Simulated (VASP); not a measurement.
# CdAg (P4/mmm) in VASP: a series of runs

CdAg is run at these levels: PBEsol; tasks: electric field gradients.

Everything below comes from runs of VASP 6.6.1. Logs are shortened: lines on timing, memory, paths and dates and some standing lists are left out, and cuts for length are marked.

## (1) The cell of the first run

The structure is tetragonal, space group P4/mmm (No. 123). Conventional cell: a = 3.330 Å, b = 3.330 Å, c = 3.263 Å, α = 90.00°, β = 90.00°, γ = 90.00°. Within 3.8 Å of Cd (site symmetry 4/mmm) lie 8 Ag at 2.86 Å and 6 Cd at 3.26 to 3.33 Å. Within 3.8 Å of Ag (site symmetry 4/mmm) lie 8 Cd at 2.86 Å and 6 Ag at 3.26 to 3.33 Å.

## (2) Electric field gradients, PBEsol (zz strain of -2 %)

Input file INCAR:

```
SYSTEM = CdAg
  ALGO = Normal
  EDIFF = 1E-8
  ENCUT = 400
  GGA = PS
  GGA_COMPAT = .FALSE.
  ISIF = 2
  ISMEAR = -1
  LASPH = .TRUE.
  LCHARG = .FALSE.
  LEFG = .TRUE.
  LREAL = .FALSE.
  LWAVE = .FALSE.
  NBANDS = 18
  NELM = 120
  PREC = Accurate
  SIGMA = 0.05
```

Input file KPOINTS:

```
k-points
0
G
  12 12 12
  0 0 0
```

Input file POSCAR:

```
CdAg
1.0
    3.3300000000      0.0000000000      0.0000000000
    0.0000000000      3.3300000000      0.0000000000
    0.0000000000      0.0000000000      3.2634000000
Cd Ag
1 1
Direct
    0.5000000000      0.5000000000      0.5000000000
    0.0000000000      0.0000000000      0.0000000000
```

Potentials or basis: VASP PAW PBE potentials, release 64 (Cd, Ag).

On the command line:

```sh
> cat potpaw_PBE.64/Cd/POTCAR potpaw_PBE.64/Ag/POTCAR > POTCAR
> mpirun -np 1 vasp_std > vasp.out
```

OUTCAR:

```text
SYSTEM = CdAg
   EDIFF = 1E-8
   ENCUT = 400
   GGA = PS
   ISIF = 2
   ISMEAR = -1
   LASPH = .TRUE.
   LREAL = .FALSE.
   NELM = 120
   PREC = Accurate

 ion  position               nearest neighbor table
   1  0.500  0.500  0.500-   2 2.86   2 2.86   2 2.86   2 2.86   2 2.86   2 2.86   2 2.86   2 2.86

   2  0.000  0.000  0.000-   1 2.86   1 2.86   1 2.86   1 2.86   1 2.86   1 2.86   1 2.86   1 2.86

  LATTYP: Found a simple tetragonal cell.
 ALAT       =     3.3300000000
 C/A-ratio  =     0.9800000000

  Lattice vectors:

 A1 = (   3.3300000000,   0.0000000000,   0.0000000000)
 A2 = (   0.0000000000,   3.3300000000,   0.0000000000)
 A3 = (   0.0000000000,   0.0000000000,   3.2634000000)

Analysis of symmetry for initial positions (statically):
=====================================================================
 Subroutine PRICEL returns:
 Original cell was already a primitive cell.

 Routine SETGRP: Setting up the symmetry group for a
 simple tetragonal supercell.

 Subroutine GETGRP returns: Found 16 space group operations
 (whereof 16 operations were pure point group operations)
 out of a pool of 16 trial point group operations.

The static configuration has the point symmetry D_4h.

Analysis of symmetry for dynamics (positions and initial velocities):
=====================================================================
 Subroutine PRICEL returns:
 Original cell was already a primitive cell.

 Routine SETGRP: Setting up the symmetry group for a
 simple tetragonal supercell.

 Subroutine GETGRP returns: Found 16 space group operations
 (whereof 16 operations were pure point group operations)
 out of a pool of 16 trial point group operations.

The dynamic configuration has the point symmetry D_4h.

 Subroutine INISYM returns: Found 16 space group operations
 (whereof 16 operations are pure point group operations),
 and found     1 'primitive' translations

----------------------------------------------------------------------------------------

                                     Primitive cell

  volume of cell :      36.1875

  direct lattice vectors                    reciprocal lattice vectors
     3.330000000  0.000000000  0.000000000     0.300300300  0.000000000  0.000000000
     0.000000000  3.330000000  0.000000000     0.000000000  0.300300300  0.000000000
     0.000000000  0.000000000  3.263400000     0.000000000  0.000000000  0.306428878

  length of vectors
     3.330000000  3.330000000  3.263400000     0.300300300  0.300300300  0.306428878

  position of ions in fractional coordinates (direct lattice)
     0.500000000  0.500000000  0.500000000
     0.000000000  0.000000000  0.000000000

  ion indices of the primitive-cell ions
   primitive index   ion index
                 1           1
                 2           2

----------------------------------------------------------------------------------------

 KPOINTS: k-points

Automatic generation of k-mesh.
 Grid dimensions read from file:
 generate k-points for:   12   12   12

 Generating k-lattice:

  Cartesian coordinates                     Fractional coordinates (reciprocal lattice)
     0.025025025  0.000000000  0.000000000     0.083333333  0.000000000  0.000000000
     0.000000000  0.025025025  0.000000000     0.000000000  0.083333333  0.000000000
     0.000000000  0.000000000  0.025535740     0.000000000  0.000000000  0.083333333

  Length of vectors
     0.025025025  0.025025025  0.025535740

  Shift w.r.t. Gamma in fractional coordinates (k-lattice)
     0.000000000  0.000000000  0.000000000

 Subroutine IBZKPT returns following result:
 ===========================================

 Found    196 irreducible k-points:

 Following reciprocal coordinates:
            Coordinates               Weight
  0.000000  0.000000  0.000000      1.000000
  0.083333  0.000000  0.000000      4.000000
  0.166667  0.000000  0.000000      4.000000
  0.250000  0.000000  0.000000      4.000000
  0.333333  0.000000  0.000000      4.000000
  0.416667  0.000000  0.000000      4.000000
[... 16 lines left out ...]
  0.333333  0.333333  0.000000      4.000000
  0.416667  0.333333  0.000000      8.000000
 [... further k-points ...]
   k-points           NKPTS =    196   k-points in BZ     NKDIM =    196   number of bands    NBANDS=     18
   number of dos      NEDOS =    301   number of ions     NIONS =      2
   total plane-waves  NPLWV =  13824
   dimension x,y,z NGX =    24 NGY =   24 NGZ =   24
   dimension x,y,z NGXF=    48 NGYF=   48 NGZF=   48
   ions per type =               1   1
   NGX,Y,Z   is equivalent  to a cutoff of  11.98, 11.98, 12.23 a.u.
   NGXF,Y,Z  is equivalent  to a cutoff of  23.96, 23.96, 24.45 a.u.
 SYSTEM =  CdAg
   PREC   = accura    normal or accurate (medium, high low for compatibility)
   ISTART =      0    job   : 0-new  1-cont  2-samecut
   ICHARG =      2    charge: 1-file 2-atom 10-const
   ISPIN  =      1    spin polarized calculation?
   LNONCOLLINEAR =      F non collinear calculations
   LSORBIT =      F    spin-orbit coupling
   LASPH  =      T    aspherical Exc in radial PAW
   ENCUT  =  400.0 eV  29.40 Ry    5.42 a.u.   5.43  5.43  5.32*2*pi/ulx,y,z
   NELM   =    120;   NELMIN=  2; NELMDL= -5     # of ELM steps
   EDIFF  = 0.1E-07   stopping-criterion for ELM
   LREAL  =      F    real-space projection
   EDIFFG = 0.1E-06   stopping-criterion for IOM
   NSW    =      0    number of steps for IOM
   IBRION =     -1    ionic relax: 0-MD 1-quasi-New 2-CG
   NFREE  =      0    steps in history (QN), initial steepest desc. (CG)
   ISIF   =      2    stress and relaxation
   ISYM   =      2    0-nonsym 1-usesym 2-fastsym
   POTIM  = 0.5000    time-step for ionic-motion
   TEBEG  =    0.0;   TEEND  =   0.0 temperature during run
   PSTRESS=    0.0 pullay stress
   NELECT =      23.0000    total number of electrons
   NUPDOWN=      -1.0000    fix difference up-down
   EMIN   =  10.00;   EMAX   =-10.00  energy-range for DOS
   EFERMI =   0.00;   METHOD = LEGACY
   ISMEAR =    -1;   SIGMA  =   0.05  broadening in eV -4-tet -1-fermi 0-gaus
   EFERMI_NEDOS =   21; number of points for ismear=-14 and -15
   IALGO  =     38    algorithm
   IMIX   =      4    mixing-type and parameters
     AMIX     =   0.40;   BMIX     =  1.00
     AMIX_MAG =   1.60;   BMIX_MAG =  1.00
  volume/ion in A,a.u.               =      18.09       122.10
  Fermi-wavevector in a.u.,A,eV,Ry     =   1.407552  2.659888 26.955907  1.981203
  Thomas-Fermi vector in A             =   2.529800
   LORBIT       =      0    0 simple, 1 ext, 2 COOP (PROOUT), +10 PAW based schemes
   GGA     = PS    functional components
   LHFCALC =     F    Hartree Fock is set to
   AEXX    =    0.0000 exact exchange contribution
   IVDW    =     0    specifies the selected vdW correction
   LEPSILON=     F    determine dielectric tensor
   LRPA    =     F    only Hartree local field effects (RPA)
 non-spin polarized calculation
  energy-cutoff  :      400.00
  volume of cell :       36.19
 maximum number of plane-waves:       672
 NGX is ok and might be reduce to    24
   NGX = 11   NGY = 11   NGZ = 11

 number of electron      23.0000008 magnetization

 Free energy of the ion-electron system (eV)
  ---------------------------------------------------
  ext. energy  EPLUGINS =         0.00000000
  ---------------------------------------------------
  free energy    TOTEN  =        -4.65213558 eV

  energy without entropy =       -4.64675646  energy(sigma->0) =       -4.64944602

 E-fermi :   5.8340     XC(G=0): -12.1400

 val. band max:        5.8273136018   @ k =   0.5000   0.2500   0.4167
 cond. band min:       5.8422282404   @ k =   0.3333   0.3333   0.0000
 fundamental gap:      0.0149146386
 Fermi energy:         5.8340343956

 k-point     1 :       0.0000    0.0000    0.0000
  band No.  band energies     occupation
      1      -3.5906      2.00000
      2      -3.5700      2.00000
      3      -3.1125      2.00000
      4      -2.8509      2.00000
      5      -2.8127      2.00000
      6      -2.8127      2.00000
[... 10 lines left out ...]
     17      17.0840      0.00000
     18      22.7581      0.00000
[... 463 lines left out ...]
 k-point    24 :       0.4167    0.3333    0.0000
  band No.  band energies     occupation
      1      -3.4726      2.00000
      2      -3.3385      2.00000
      3      -3.0722      2.00000
      4      -3.0009      2.00000
      5      -2.6374      2.00000
      6      -0.1623      2.00000
[... 10 lines left out ...]
     17      18.5790      0.00000
     18      19.1639      0.00000

 [... further k-points ...]

------------------------ aborting loop because EDIFF is reached ----------------------------------------

  FORCE on cell =-STRESS in cart. coord.  units (eV):
  Direction    XX          YY          ZZ          XY          YZ          ZX
  --------------------------------------------------------------------------------------
  -------------------------------------------------------------------------------------
  Total       -0.0624141     -0.0624141      0.0555484      0.0000000     -0.0000000      0.0000000
  in kB       -2.7633399     -2.7633399      2.4593679      0.0000000     -0.0000000      0.0000000
  external PRESSURE =      -1.0224373 kB  Pullay stress =       0.0000000 kB

 VOLUME and BASIS-vectors are now :
 -----------------------------------------------------------------------------
  energy-cutoff  :      400.00
  volume of cell :       36.19
      direct lattice vectors                 reciprocal lattice vectors
     3.330000000  0.000000000  0.000000000     0.300300300  0.000000000  0.000000000
     0.000000000  3.330000000  0.000000000     0.000000000  0.300300300  0.000000000
     0.000000000  0.000000000  3.263400000     0.000000000  0.000000000  0.306428878

 POSITION                                       TOTAL-FORCE (eV/Angst)
 -----------------------------------------------------------------------------------
      1.66500      1.66500      1.63170         0.000000      0.000000      0.000000
      0.00000      0.00000      0.00000         0.000000      0.000000      0.000000
 -----------------------------------------------------------------------------------
    total drift:                                0.000000      0.000000     -0.000000

  FREE ENERGIE OF THE ION-ELECTRON SYSTEM (eV)
  ---------------------------------------------------
  free  energy   TOTEN  =        -4.6521355794 eV

  energy  without entropy=       -4.6467564553  energy(sigma->0) =       -4.64944602

 Electric field gradients (V/A^2)
---------------------------------------------------------------------
 ion       V_xx      V_yy      V_zz      V_xy      V_xz      V_yz
---------------------------------------------------------------------
   1       1.629     1.629    -3.259    -0.000     0.000     0.000
   2       2.281     2.281    -4.562    -0.000     0.000    -0.000
---------------------------------------------------------------------

 Electric field gradients after diagonalization (V/A^2)
 (convention: |V_zz| > |V_xx| > |V_yy|)
----------------------------------------------------------------------
 ion       V_xx      V_yy      V_zz     asymmetry (V_yy - V_xx)/ V_zz
----------------------------------------------------------------------
   1       1.629     1.629    -3.259       0.000
   2       2.281     2.281    -4.562       0.000
----------------------------------------------------------------------

           NMR quadrupolar parameters

 Cq : quadrupolar parameter    Cq=e*Q*V_zz/h
 eta: asymmetry parameters     (V_yy - V_xx)/ V_zz
 Q  : nuclear electric quadrupole moment in mb (millibarn)
----------------------------------------------------------------------
 ion       Cq(MHz)       eta       Q (mb)
----------------------------------------------------------------------
   1      -0.008       0.000       1.000
   2      -0.011       0.000       1.000
----------------------------------------------------------------------
```

Run time: 67 s. Hardware: 1 thread of Intel Xeon 8481C, shared host; peak memory 0.21 GiB.

What came out:

| Item | Value |
| --- | --- |
| Free energy | -4.6521 eV |
| Pressure | -0.1 GPa |
| Band gap on the k mesh | zero (an odd number of electrons rules out a gap without spin polarisation) |
| Largest electric field gradient by atom | Cd -3.3; Ag -4.6 V/Å² |

Electric field gradients, principal values (V/Å²):
| atom | least | middle | greatest (by size) |
| --- | --- | --- | --- |
| 1 Cd | 1.629 | 1.629 | -3.259 |
| 2 Ag | 2.281 | 2.281 | -4.562 |

Caveat: the cell differs from its parent crystal (zz strain of -2 %); without QUAD_EFG the Cq values of the log hold for a quadrupole moment of 1 mb, not for the nuclei; the PAW data sets were made with another functional, which shifts forces and pressure a little.

## (3) Electric field gradients, PBEsol (zz strain of -2 %)

Input file INCAR:

```
PREC     = Accurate       # precision mode
ENCUT    = 400            # plane-wave cutoff, eV
EDIFF    = 1E-8           # SCF threshold, eV
ISMEAR   = -1             # smearing method
SIGMA    = 0.05           # smearing width, eV
LREAL    = F              # projectors in reciprocal space
LASPH    = T              # aspherical terms in the spheres
NELM     = 120            # most SCF steps
ALGO     = Normal         # electronic algorithm
ISIF     = 2              # what is computed and relaxed
LWAVE    = F              # write WAVECAR
LCHARG   = F              # write CHGCAR
GGA      = PS             # functional
LEFG     = T            
NBANDS   = 18             # bands
GGA_COMPAT= F
```

Input file KPOINTS:

```
Automatic mesh
0
Gamma
  12 12 12
```

POSCAR is that of step 2.

Potentials or basis: VASP PAW PBE potentials, release 64 (Cd, Ag).

On the command line:

```sh
> cat potpaw_PBE.64/Cd/POTCAR potpaw_PBE.64/Ag/POTCAR > POTCAR
> mpirun -np 1 vasp_std > vasp.out
```

OUTCAR:

```text
PREC = Accurate
   ENCUT = 400
   EDIFF = 1E-8
   ISMEAR = -1
   LREAL = F
   LASPH = T
   NELM = 120
   ISIF = 2
   GGA = PS

 ion  position               nearest neighbor table
   1  0.500  0.500  0.500-   2 2.86   2 2.86   2 2.86   2 2.86   2 2.86   2 2.86   2 2.86   2 2.86

   2  0.000  0.000  0.000-   1 2.86   1 2.86   1 2.86   1 2.86   1 2.86   1 2.86   1 2.86   1 2.86

  LATTYP: Found a simple tetragonal cell.
 ALAT       =     3.3300000000
 C/A-ratio  =     0.9800000000

  Lattice vectors:

 A1 = (   3.3300000000,   0.0000000000,   0.0000000000)
 A2 = (   0.0000000000,   3.3300000000,   0.0000000000)
 A3 = (   0.0000000000,   0.0000000000,   3.2634000000)

Analysis of symmetry for initial positions (statically):
=====================================================================
 Subroutine PRICEL returns:
 Original cell was already a primitive cell.

 Routine SETGRP: Setting up the symmetry group for a
[... 694 lines left out ...]
  volume of cell :       36.19
      direct lattice vectors                 reciprocal lattice vectors
     3.330000000  0.000000000  0.000000000     0.300300300  0.000000000  0.000000000
     0.000000000  3.330000000  0.000000000     0.000000000  0.300300300  0.000000000
     0.000000000  0.000000000  3.263400000     0.000000000  0.000000000  0.306428878

 POSITION                                       TOTAL-FORCE (eV/Angst)
 -----------------------------------------------------------------------------------
      1.66500      1.66500      1.63170         0.000000      0.000000      0.000000
      0.00000      0.00000      0.00000         0.000000      0.000000      0.000000
 -----------------------------------------------------------------------------------
    total drift:                                0.000000      0.000000     -0.000000

  FREE ENERGIE OF THE ION-ELECTRON SYSTEM (eV)
  ---------------------------------------------------
  free  energy   TOTEN  =        -4.6521355794 eV

  energy  without entropy=       -4.6467564553  energy(sigma->0) =       -4.64944602

 Electric field gradients (V/A^2)
---------------------------------------------------------------------
 ion       V_xx      V_yy      V_zz      V_xy      V_xz      V_yz
---------------------------------------------------------------------
   1       1.629     1.629    -3.259    -0.000     0.000     0.000
   2       2.281     2.281    -4.562    -0.000     0.000    -0.000
---------------------------------------------------------------------

 Electric field gradients after diagonalization (V/A^2)
 (convention: |V_zz| > |V_xx| > |V_yy|)
----------------------------------------------------------------------
 ion       V_xx      V_yy      V_zz     asymmetry (V_yy - V_xx)/ V_zz
----------------------------------------------------------------------
   1       1.629     1.629    -3.259       0.000
   2       2.281     2.281    -4.562       0.000
----------------------------------------------------------------------

           NMR quadrupolar parameters

 Cq : quadrupolar parameter    Cq=e*Q*V_zz/h
 eta: asymmetry parameters     (V_yy - V_xx)/ V_zz
 Q  : nuclear electric quadrupole moment in mb (millibarn)
----------------------------------------------------------------------
 ion       Cq(MHz)       eta       Q (mb)
----------------------------------------------------------------------
   1      -0.008       0.000       1.000
   2      -0.011       0.000       1.000
----------------------------------------------------------------------
```

OSZICAR:

```text
N       E                     dE             d eps       ncg     rms          rms(c)
DAV:   1     0.127194338814E+03    0.12719E+03   -0.10306E+04  7408   0.101E+03
DAV:   2    -0.260931819584E+01   -0.12980E+03   -0.12536E+03  7348   0.281E+02
DAV:   3    -0.511895378604E+01   -0.25096E+01   -0.25042E+01  7876   0.451E+01
DAV:   4    -0.512513814926E+01   -0.61844E-02   -0.61840E-02  7522   0.205E+00
DAV:   5    -0.512518351339E+01   -0.45364E-04   -0.45364E-04  7540   0.186E-01    0.703E+00
DAV:   6    -0.468603898549E+01    0.43914E+00   -0.14892E+00  7210   0.127E+01    0.442E+00
DAV:   7    -0.465985062098E+01    0.26188E-01   -0.39722E-02  7268   0.332E+00    0.275E+00
DAV:   8    -0.465235312848E+01    0.74975E-02   -0.86819E-03  7404   0.907E-01    0.425E-01
DAV:   9    -0.465212424483E+01    0.22888E-03   -0.11451E-03  7268   0.469E-01    0.924E-02
DAV:  10    -0.465213680892E+01   -0.12564E-04   -0.55659E-05  7582   0.998E-02    0.264E-02
DAV:  11    -0.465213556410E+01    0.12448E-05   -0.12583E-05  7362   0.599E-02    0.307E-03
DAV:  12    -0.465213568239E+01   -0.11829E-06   -0.41615E-07  7398   0.619E-03    0.186E-03
DAV:  13    -0.465213560357E+01    0.78819E-07   -0.41457E-08  7442   0.311E-03    0.494E-04
DAV:  14    -0.465213557997E+01    0.23602E-07   -0.42484E-09  3752   0.704E-04    0.645E-05
DAV:  15    -0.465213557941E+01    0.55707E-09   -0.16429E-10  3692   0.134E-04
   1 F= -.46521356E+01 E0= -.46494460E+01  d E =-.537912E-02
```

It took 70 s on 1 thread of Intel Xeon 8481C, shared host; peak memory 0.21 GiB.

Results:

```
Free energy                             : -4.6521 eV
Pressure                                : -0.1 GPa
Band gap on the k mesh                  : zero (an odd number of electrons rules out a gap without spin polarisation)
Largest electric field gradient by atom : Cd -3.3; Ag -4.6 V/Å²
```

Stress tensor (GPa, compression positive):
```
-0.28  0.00  0.00
 0.00 -0.28  0.00
 0.00  0.00  0.25
```

Levels at points of the mesh, in eV from the Fermi level:
| k point | band 9 | band 10 | band 11 | band 12 | band 13 | band 14 | band 15 | band 16 |
| --- | --- | --- | --- | --- | --- | --- | --- | --- |
| (0.00, 0.00, 0.00) | -4.30 | -4.28 | -4.28 | 4.91 | 4.91 | 5.49 | 9.81 | 10.83 |
| (0.50, 0.00, 0.00) | -4.93 | -4.80 | -4.46 | -2.91 | 10.30 | 10.65 | 10.82 | 11.21 |
| (0.50, 0.50, 0.00) | -4.36 | -4.07 | -1.57 | -1.57 | 1.42 | 1.84 | 11.76 | 12.21 |
| (0.00, 0.00, 0.50) | -5.01 | -4.60 | -4.49 | -2.72 | 10.48 | 10.48 | 10.82 | 10.82 |
| (0.50, 0.00, 0.50) | -4.37 | -4.02 | -1.48 | -1.44 | 1.60 | 2.05 | 11.32 | 11.84 |
| (0.50, 0.50, 0.50) | -4.04 | -3.98 | 2.51 | 4.17 | 4.26 | 4.26 | 4.29 | 4.47 |

Electric field gradients, principal values (V/Å²):
```tsv
atom	least	middle	greatest (by size)
1 Cd	1.629	1.629	-3.259
2 Ag	2.281	2.281	-4.562
```

Caveat: the cell differs from its parent crystal (zz strain of -2 %); without QUAD_EFG the Cq values of the log hold for a quadrupole moment of 1 mb, not for the nuclei; the PAW data sets were made with another functional, which shifts forces and pressure a little.
